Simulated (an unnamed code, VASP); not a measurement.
# MoP in two plane-wave programs, part 2 of 2

One calculation is typed for both programs; each brings its own data sets. How far apart do they land? The cell is taken from a series of runs on this material, whose earlier steps may have relaxed, scaled, displaced or heated it; both programs get it as it stands.

VASP 6.6.1 and the unnamed code.

So far: Starting point; the unnamed code: zone-centre phonons, PBE.

## (3) VASP: zone-centre phonons, PBE

Level of this step: PBE; plane waves and PAW (Mo_sv, P) (VASP).

The same cell, functional, mesh and smearing now go to VASP, with its own data sets.

Lines of VASP's logs that name or quote its potential files are left out.

INCAR

```
SYSTEM = MoP
PREC = Accurate
ENCUT = 500
EDIFF = 1E-08
NELM = 120
ISMEAR = 1
SIGMA = 0.2
LREAL = .FALSE.
ALGO = Normal
GGA = PE
NBANDS = 15
LASPH = .TRUE.
LORBIT = 11
LWAVE = .FALSE.
LCHARG = .FALSE.
ISIF = 2
IBRION = 8
GGA_COMPAT = .FALSE.
```

POSCAR

```
MoP
1.0
    3.2411872066      0.0000000000      0.0000000000
   -1.6205936033      2.8069504594      0.0000000000
    0.0000000000      0.0000000000      3.1941829959
Mo P
1 1
Direct
    0.0000000000      0.0000000000      0.0000000000
    0.3333333333      0.6666666667      0.5000000000
```

KPOINTS

```
Automatic mesh
0
Gamma
6 6 6
0 0 0
```

Potentials, in the order of the species: Mo_sv and P (PBE family, release 64).

On the command line:

```bash
$ mpirun -np 1 vasp_std
```

Numbers of over 12 decimals in the logs are rounded to 6 here.

Output:

```text
[banner, memory and clock lines left out]
running    1 mpi-ranks, on    1 nodes
 distrk:  each k-point on    1 cores,    1 groups
 distr:  one band on    1 cores,    1 groups

 POSCAR found type information on POSCAR MoP
 POSCAR found :  2 types and       2 ions
 LDA part: xc-table for (Slater+PW92), standard interpolation
 POSCAR, INCAR and KPOINTS ok, starting setup
 FFT: planning ... GRIDC
 FFT: planning ... GRID_SOFT
 FFT: planning ... GRID
 WAVECAR not read
 entering main loop
       N       E                     dE             d eps       ncg     rms          rms(c)
DAV:   1     0.119073659641E+03    0.11907E+03   -0.97021E+03   840   0.117E+03
DAV:   2    -0.162529936733E+02   -0.13533E+03   -0.13232E+03  1099   0.323E+02
DAV:   3    -0.186599660073E+02   -0.24070E+01   -0.23944E+01   952   0.419E+01
DAV:   4    -0.186714680199E+02   -0.11502E-01   -0.11501E-01  1057   0.336E+00
DAV:   5    -0.186715654147E+02   -0.97395E-04   -0.97392E-04   987   0.289E-01    0.211E+01
DAV:   6    -0.177056155937E+02    0.96595E+00   -0.41580E+00   889   0.172E+01    0.495E+00
DAV:   7    -0.176669804309E+02    0.38635E-01   -0.20389E-01   854   0.389E+00    0.380E+00
DAV:   8    -0.176568498724E+02    0.10131E-01   -0.29293E-02  1043   0.139E+00    0.314E-01
DAV:   9    -0.176567878695E+02    0.62003E-04   -0.63960E-04   903   0.221E-01    0.193E-01
DAV:  10    -0.176568219365E+02   -0.34067E-04   -0.24004E-04  1022   0.147E-01    0.270E-02
DAV:  11    -0.176568220214E+02   -0.84916E-07   -0.15704E-05   938   0.379E-02    0.164E-02
DAV:  12    -0.176568219489E+02    0.72486E-07   -0.81891E-07  1029   0.741E-03    0.184E-03
DAV:  13    -0.176568217574E+02    0.19149E-06   -0.43070E-08   924   0.190E-03    0.900E-04
DAV:  14    -0.176568217481E+02    0.92905E-08   -0.26945E-09   539   0.436E-04
   1 F= -.17656822E+02 E0= -.17657769E+02  d E =0.284057E-02
 Linear response reoptimize wavefunctions to high precision
DAV:   1    -0.176568217556E+02   -0.74720E-08   -0.54231E-10   742   0.242E-04
DAV:   2    -0.176568217556E+02   -0.63210E-10   -0.31426E-11   462   0.538E-05
 Linear response DOF=           4
 Linear response progress:
  Degree of freedom:   1/  4
       N       E                     dE             d eps       ncg     rms          rms(c)
RMM:   1    -0.776453604971E+00   -0.77645E+00    0.41013E+00  2563   0.233E+01
RMM:   2    -0.572810086020E+00    0.20364E+00   -0.28367E-01  3629   0.412E+00    0.169E-01
RMM:   3    -0.571853317500E+00    0.95677E-03   -0.48569E-03  4584   0.528E-01    0.926E-02
RMM:   4    -0.570826083060E+00    0.10272E-02   -0.38882E-04  5232   0.163E-01    0.347E-02
RMM:   5    -0.570610965551E+00    0.21512E-03   -0.51357E-05  5399   0.478E-02    0.790E-03
RMM:   6    -0.570659417476E+00   -0.48452E-04   -0.11644E-05  4810   0.145E-02    0.160E-03
RMM:   7    -0.570676405414E+00   -0.16988E-04   -0.14143E-06  5358   0.527E-03    0.673E-04
RMM:   8    -0.570676420812E+00   -0.15399E-07   -0.31375E-06  5230   0.191E-03    0.203E-04
RMM:   9    -0.570676812080E+00   -0.39127E-06   -0.60472E-07  5433   0.876E-04    0.647E-05
RMM:  10    -0.570678393387E+00   -0.15813E-05   -0.43175E-07  4927   0.428E-04    0.209E-05
RMM:  11    -0.570678947857E+00   -0.55447E-06   -0.13036E-07  5384   0.204E-04    0.770E-06
RMM:  12    -0.570679038968E+00   -0.91111E-07   -0.89817E-08  5679   0.960E-05    0.200E-06
RMM:  13    -0.570679068621E+00   -0.29653E-07   -0.31844E-08  5589   0.494E-05    0.191E-06
RMM:  14    -0.570679150654E+00   -0.82033E-07   -0.23008E-08  5072   0.319E-05    0.827E-07
RMM:  15    -0.570679141843E+00    0.88114E-08    0.94140E-10  4757   0.176E-05    0.261E-07
 first order change of Fermi-energy  -0.25120E-03
 force on displaced ion       1 direction 1 : -13.767  -0.001   0.000
 Linear response progress:
  Degree of freedom:   2/  4
       N       E                     dE             d eps       ncg     rms          rms(c)
RMM:   1    -0.794916122988E+00   -0.79492E+00    0.40342E+00  1126   0.230E+01
RMM:   2    -0.593445153374E+00    0.20147E+00   -0.26830E-01  1557   0.377E+00    0.150E-01
RMM:   3    -0.592779715889E+00    0.66544E-03   -0.35563E-03  1847   0.468E-01    0.822E-02
RMM:   4    -0.591729940424E+00    0.10498E-02   -0.42779E-04  1973   0.151E-01    0.242E-02
RMM:   5    -0.591600374172E+00    0.12957E-03   -0.51131E-05  2177   0.397E-02    0.131E-02
RMM:   6    -0.591541546767E+00    0.58827E-04   -0.77266E-06  2037   0.153E-02    0.101E-03
RMM:   7    -0.591555033270E+00   -0.13487E-04   -0.65606E-07  2053   0.399E-03    0.574E-04
RMM:   8    -0.591569511593E+00   -0.14478E-04   -0.87621E-08  1956   0.206E-03    0.124E-04
RMM:   9    -0.591569337943E+00    0.17365E-06   -0.15244E-07  2134   0.779E-04    0.621E-05
RMM:  10    -0.591567931645E+00    0.14063E-05    0.63007E-08  2042   0.390E-04    0.206E-05
RMM:  11    -0.591568186692E+00   -0.25505E-06   -0.29297E-08  2032   0.188E-04    0.159E-05
RMM:  12    -0.591568682730E+00   -0.49604E-06    0.21358E-08  1935   0.126E-04    0.545E-06
RMM:  13    -0.591568555440E+00    0.12729E-06    0.92730E-10  1927   0.576E-05    0.333E-06
RMM:  14    -0.591568631506E+00   -0.76067E-07   -0.95668E-09  2082   0.317E-05    0.143E-06
RMM:  15    -0.591568685372E+00   -0.53866E-07    0.17251E-09  2108   0.198E-05    0.302E-07
RMM:  16    -0.591568677681E+00    0.76913E-08   -0.46736E-09  1654   0.106E-05    0.237E-07
 first order change of Fermi-energy   0.50101E-03
 force on displaced ion       1 direction 3 :  -0.000   0.000 -13.748
 Linear response progress:
  Degree of freedom:   3/  4
       N       E                     dE             d eps       ncg     rms          rms(c)
RMM:   1    -0.504780066411E-01   -0.50478E-01   -0.36336E-02  5794   0.139E+00
RMM:   2    -0.424365233688E-01    0.80415E-02   -0.26988E-03  3783   0.337E-01    0.126E-01
RMM:   3    -0.427174280454E-01   -0.28090E-03   -0.14746E-04  3778   0.742E-02    0.702E-02
RMM:   4    -0.430082058851E-01   -0.29078E-03   -0.12565E-04  3871   0.524E-02    0.144E-02
RMM:   5    -0.429916076659E-01    0.16598E-04   -0.11359E-05  4016   0.141E-02    0.351E-03
RMM:   6    -0.429899520871E-01    0.16556E-05    0.13927E-07  3866   0.198E-03    0.225E-03
RMM:   7    -0.429916028189E-01   -0.16507E-05    0.12275E-06  3813   0.101E-03    0.320E-04
RMM:   8    -0.429916919325E-01   -0.89114E-07    0.75284E-08  4244   0.229E-04    0.122E-04
RMM:   9    -0.429917412927E-01   -0.49360E-07   -0.46713E-08  3946   0.556E-05    0.754E-06
RMM:  10    -0.429917258186E-01    0.15474E-07    0.18927E-08  4143   0.166E-05    0.267E-06
RMM:  11    -0.429916990482E-01    0.26770E-07    0.36719E-08  3912   0.586E-06    0.915E-07
RMM:  12    -0.429916933336E-01    0.57146E-08    0.34328E-08  2895   0.297E-06    0.303E-07
 first order change of Fermi-energy  -0.39970E-04
 force on displaced ion       2 direction 1 : -13.771   0.000   0.000
 Linear response progress:
  Degree of freedom:   4/  4
       N       E                     dE             d eps       ncg     rms          rms(c)
RMM:   1    -0.554031608212E-01   -0.55403E-01   -0.16435E-02  2345   0.158E+00
RMM:   2    -0.479824841476E-01    0.74207E-02   -0.34035E-03  1604   0.352E-01    0.118E-01
RMM:   3    -0.482346130652E-01   -0.25213E-03   -0.43381E-04  1536   0.115E-01    0.545E-02
RMM:   4    -0.485875028868E-01   -0.35289E-03   -0.16848E-04  1654   0.745E-02    0.157E-02
RMM:   5    -0.486085864114E-01   -0.21084E-04   -0.72427E-06  1643   0.243E-02    0.506E-03
RMM:   6    -0.486196636035E-01   -0.11077E-04   -0.38630E-07  1602   0.439E-03    0.342E-03
RMM:   7    -0.486207534067E-01   -0.10898E-05   -0.57764E-08  1634   0.167E-03    0.651E-04
RMM:   8    -0.486232072094E-01   -0.24538E-05   -0.40283E-09  1664   0.525E-04    0.143E-04
RMM:   9    -0.486233620469E-01   -0.15484E-06   -0.80313E-09  1651   0.110E-04    0.502E-05
RMM:  10    -0.486232465763E-01    0.11547E-06   -0.80380E-10  1630   0.459E-05    0.114E-05
RMM:  11    -0.486233105139E-01   -0.63938E-07   -0.64910E-09  1588   0.279E-05    0.128E-06
RMM:  12    -0.486233016632E-01    0.88507E-08    0.23117E-08  1684   0.717E-06    0.314E-07
 first order change of Fermi-energy  -0.22381E-03
 force on displaced ion       2 direction 3 :   0.000   0.000 -13.741
 Linear response finished
```

From OUTCAR (step 3):

```text
ion  position               nearest neighbor table
   1  0.000  0.000  0.000-   2 2.46   2 2.46   2 2.46   2 2.46   2 2.46   2 2.46
   2  0.333  0.667  0.500-   1 2.46   1 2.46   1 2.46   1 2.46   1 2.46   1 2.46

  LATTYP: Found a hexagonal cell.
 ALAT       =     3.2411872066
 C/A-ratio  =     0.9854978415

 Subroutine GETGRP returns: Found 12 space group operations
 (whereof 12 operations were pure point group operations)

The static configuration has the point symmetry D_3h.

 Found     28 irreducible k-points:

   k-points           NKPTS =     28   k-points in BZ     NKDIM =     28   number of bands    NBANDS=     15

   dimension x,y,z NGX =    24 NGY =   24 NGZ =   24
   dimension x,y,z NGXF=    48 NGYF=   48 NGZF=   48

   ENCUT  =  500.0 eV  36.75 Ry    6.06 a.u.   5.91  5.91  5.82*2*pi/ulx,y,z

   NELECT =      19.0000    total number of electrons

 k-points in reciprocal lattice and weights: Automatic mesh
   0.00000000  0.00000000  0.00000000       0.005
   0.16666667  0.00000000  0.00000000       0.028
   0.33333333  0.00000000  0.00000000       0.028
   0.50000000  0.00000000  0.00000000       0.014
   0.16666667  0.16666667  0.00000000       0.028
   0.33333333  0.16666667  0.00000000       0.056
   0.33333333  0.33333333  0.00000000       0.009
   0.00000000  0.00000000  0.16666667       0.009
   0.16666667  0.00000000  0.16666667       0.056
[...]
0.33333333  0.16666667  0.50000000       0.056
   0.33333333  0.33333333  0.50000000       0.009

 average (electrostatic) potential at core
       1 -70.1652       2 -77.5206

  Total        0.0635408      0.0635408      0.0300102      0.0000000      0.0000000      0.0000000
  in kB        3.5031950      3.5031950      1.6545536      0.0000000      0.0000000      0.0000000
  external PRESSURE =       2.8869812 kB  Pullay stress =       0.0000000 kB

  energy-cutoff  :      500.00
  volume of cell :       29.06
      direct lattice vectors                 reciprocal lattice vectors
     3.241187207  0.000000000  0.000000000     0.308528924  0.178129257  0.000000000
    -1.620593603  2.806950459  0.000000000     0.000000000  0.356258514  0.000000000
     0.000000000  0.000000000  3.194182996     0.000000000  0.000000000  0.313069101

 POSITION                                       TOTAL-FORCE (eV/Angst)
 -----------------------------------------------------------------------------------
      0.00000      0.00000      0.00000         0.000000     -0.000000      0.000000
     -0.00000      1.87130      1.59709        -0.000000      0.000000      0.000000
 -----------------------------------------------------------------------------------
    total drift:                               -0.000000      0.000000      0.000000

 Eigenvectors and eigenvalues of the dynamical matrix
 ----------------------------------------------------

   1 f  =   11.988808 THz    75.327905 2PiTHz  399.903605 cm-1    49.581706 meV
             X         Y         Z           dx          dy          dz
      0.000000  0.000000  0.000000     0.000000    0.493962   -0.000000
     -0.000000  1.871300  1.597091    -0.000000   -0.869484    0.000000

   2 f  =   11.988808 THz    75.327905 2PiTHz  399.903605 cm-1    49.581706 meV
             X         Y         Z           dx          dy          dz
      0.000000  0.000000  0.000000    -0.493962   -0.000000    0.000000
     -0.000000  1.871300  1.597091     0.869484   -0.000000    0.000000

   3 f  =   11.976952 THz    75.253408 2PiTHz  399.508110 cm-1    49.532670 meV
             X         Y         Z           dx          dy          dz
      0.000000  0.000000  0.000000     0.000000   -0.000000   -0.494106
     -0.000000  1.871300  1.597091     0.000000    0.000000    0.869402

   4 f/i=    0.000794 THz     0.004987 2PiTHz    0.026477 cm-1     0.003283 meV
             X         Y         Z           dx          dy          dz
      0.000000  0.000000  0.000000    -0.869484   -0.000000    0.000000
     -0.000000  1.871300  1.597091    -0.493962   -0.000000    0.000000

   5 f/i=    0.000794 THz     0.004987 2PiTHz    0.026477 cm-1     0.003283 meV
             X         Y         Z           dx          dy          dz
      0.000000  0.000000  0.000000    -0.000000    0.869484   -0.000000
     -0.000000  1.871300  1.597091    -0.000000    0.493962    0.000000

   6 f/i=    0.001198 THz     0.007527 2PiTHz    0.039957 cm-1     0.004954 meV
             X         Y         Z           dx          dy          dz
      0.000000  0.000000  0.000000     0.000000   -0.000000   -0.869402
     -0.000000  1.871300  1.597091     0.000000    0.000000   -0.494106

 ELASTIC MODULI CONTR FROM IONIC RELAXATION (kBar)
 Direction    XX          YY          ZZ          XY          YZ          ZX
 --------------------------------------------------------------------------------
 XX        -172.3781    172.3781      0.0000     -0.0000      0.0000      0.0000
 YY         172.3781   -172.3781      0.0000      0.0000      0.0000      0.0000
 ZZ           0.0000      0.0000      0.0000      0.0000      0.0000      0.0000
 XY          -0.0000      0.0000      0.0000   -172.3781      0.0000      0.0000
 YZ           0.0000      0.0000      0.0000      0.0000      0.0000      0.0000
 ZX           0.0000      0.0000      0.0000      0.0000      0.0000      0.0000
 --------------------------------------------------------------------------------
```

## (4) Comparison

Known differences besides the potentials themselves: VASP's run holds the zone centre alone; the cutoff is 420 eV in the unnamed code and 500 eV in VASP. Total energies have different zeros and are not compared.

Both answers:

```
                  quantity  unnamed  VASP  difference
     optical mode 1 (cm⁻¹)   399.4  399.5     -0.04 %
optical mode 2 to 3 (cm⁻¹)   399.8  399.9     -0.02 %
```

Modes are paired by rising frequency, not by their patterns, so a pair may set unlike modes beside each other; they are those without the splitting of longitudinal modes.

## (5) Outcome

* r.m.s. difference of the optical zone-centre modes, each program's sorted by frequency (zone-centre phonons, PBE): 0.10 cm⁻¹

In words: The r.m.s. difference of the optical zone-centre modes, each program's sorted by frequency is 0.10 cm⁻¹ (zone-centre phonons, PBE). How closely two codes agree says nothing of how well the functional describes the real material.

[Lines on the potential files, build, host, timing and source positions are cut from VASP's logs without a mark.]

[Logs are printed without paths, hosts, clocks, repeated set-up lines and the standing remarks that a program may print on its own settings, such as how far it seeks lower states.]

[Hosts, paths, dates, database ids (printed as entryN), source tags and the programs' standing remarks are cut or masked in the printed files.]

[VASP runs that did not converge can be left out without a line of their own.]
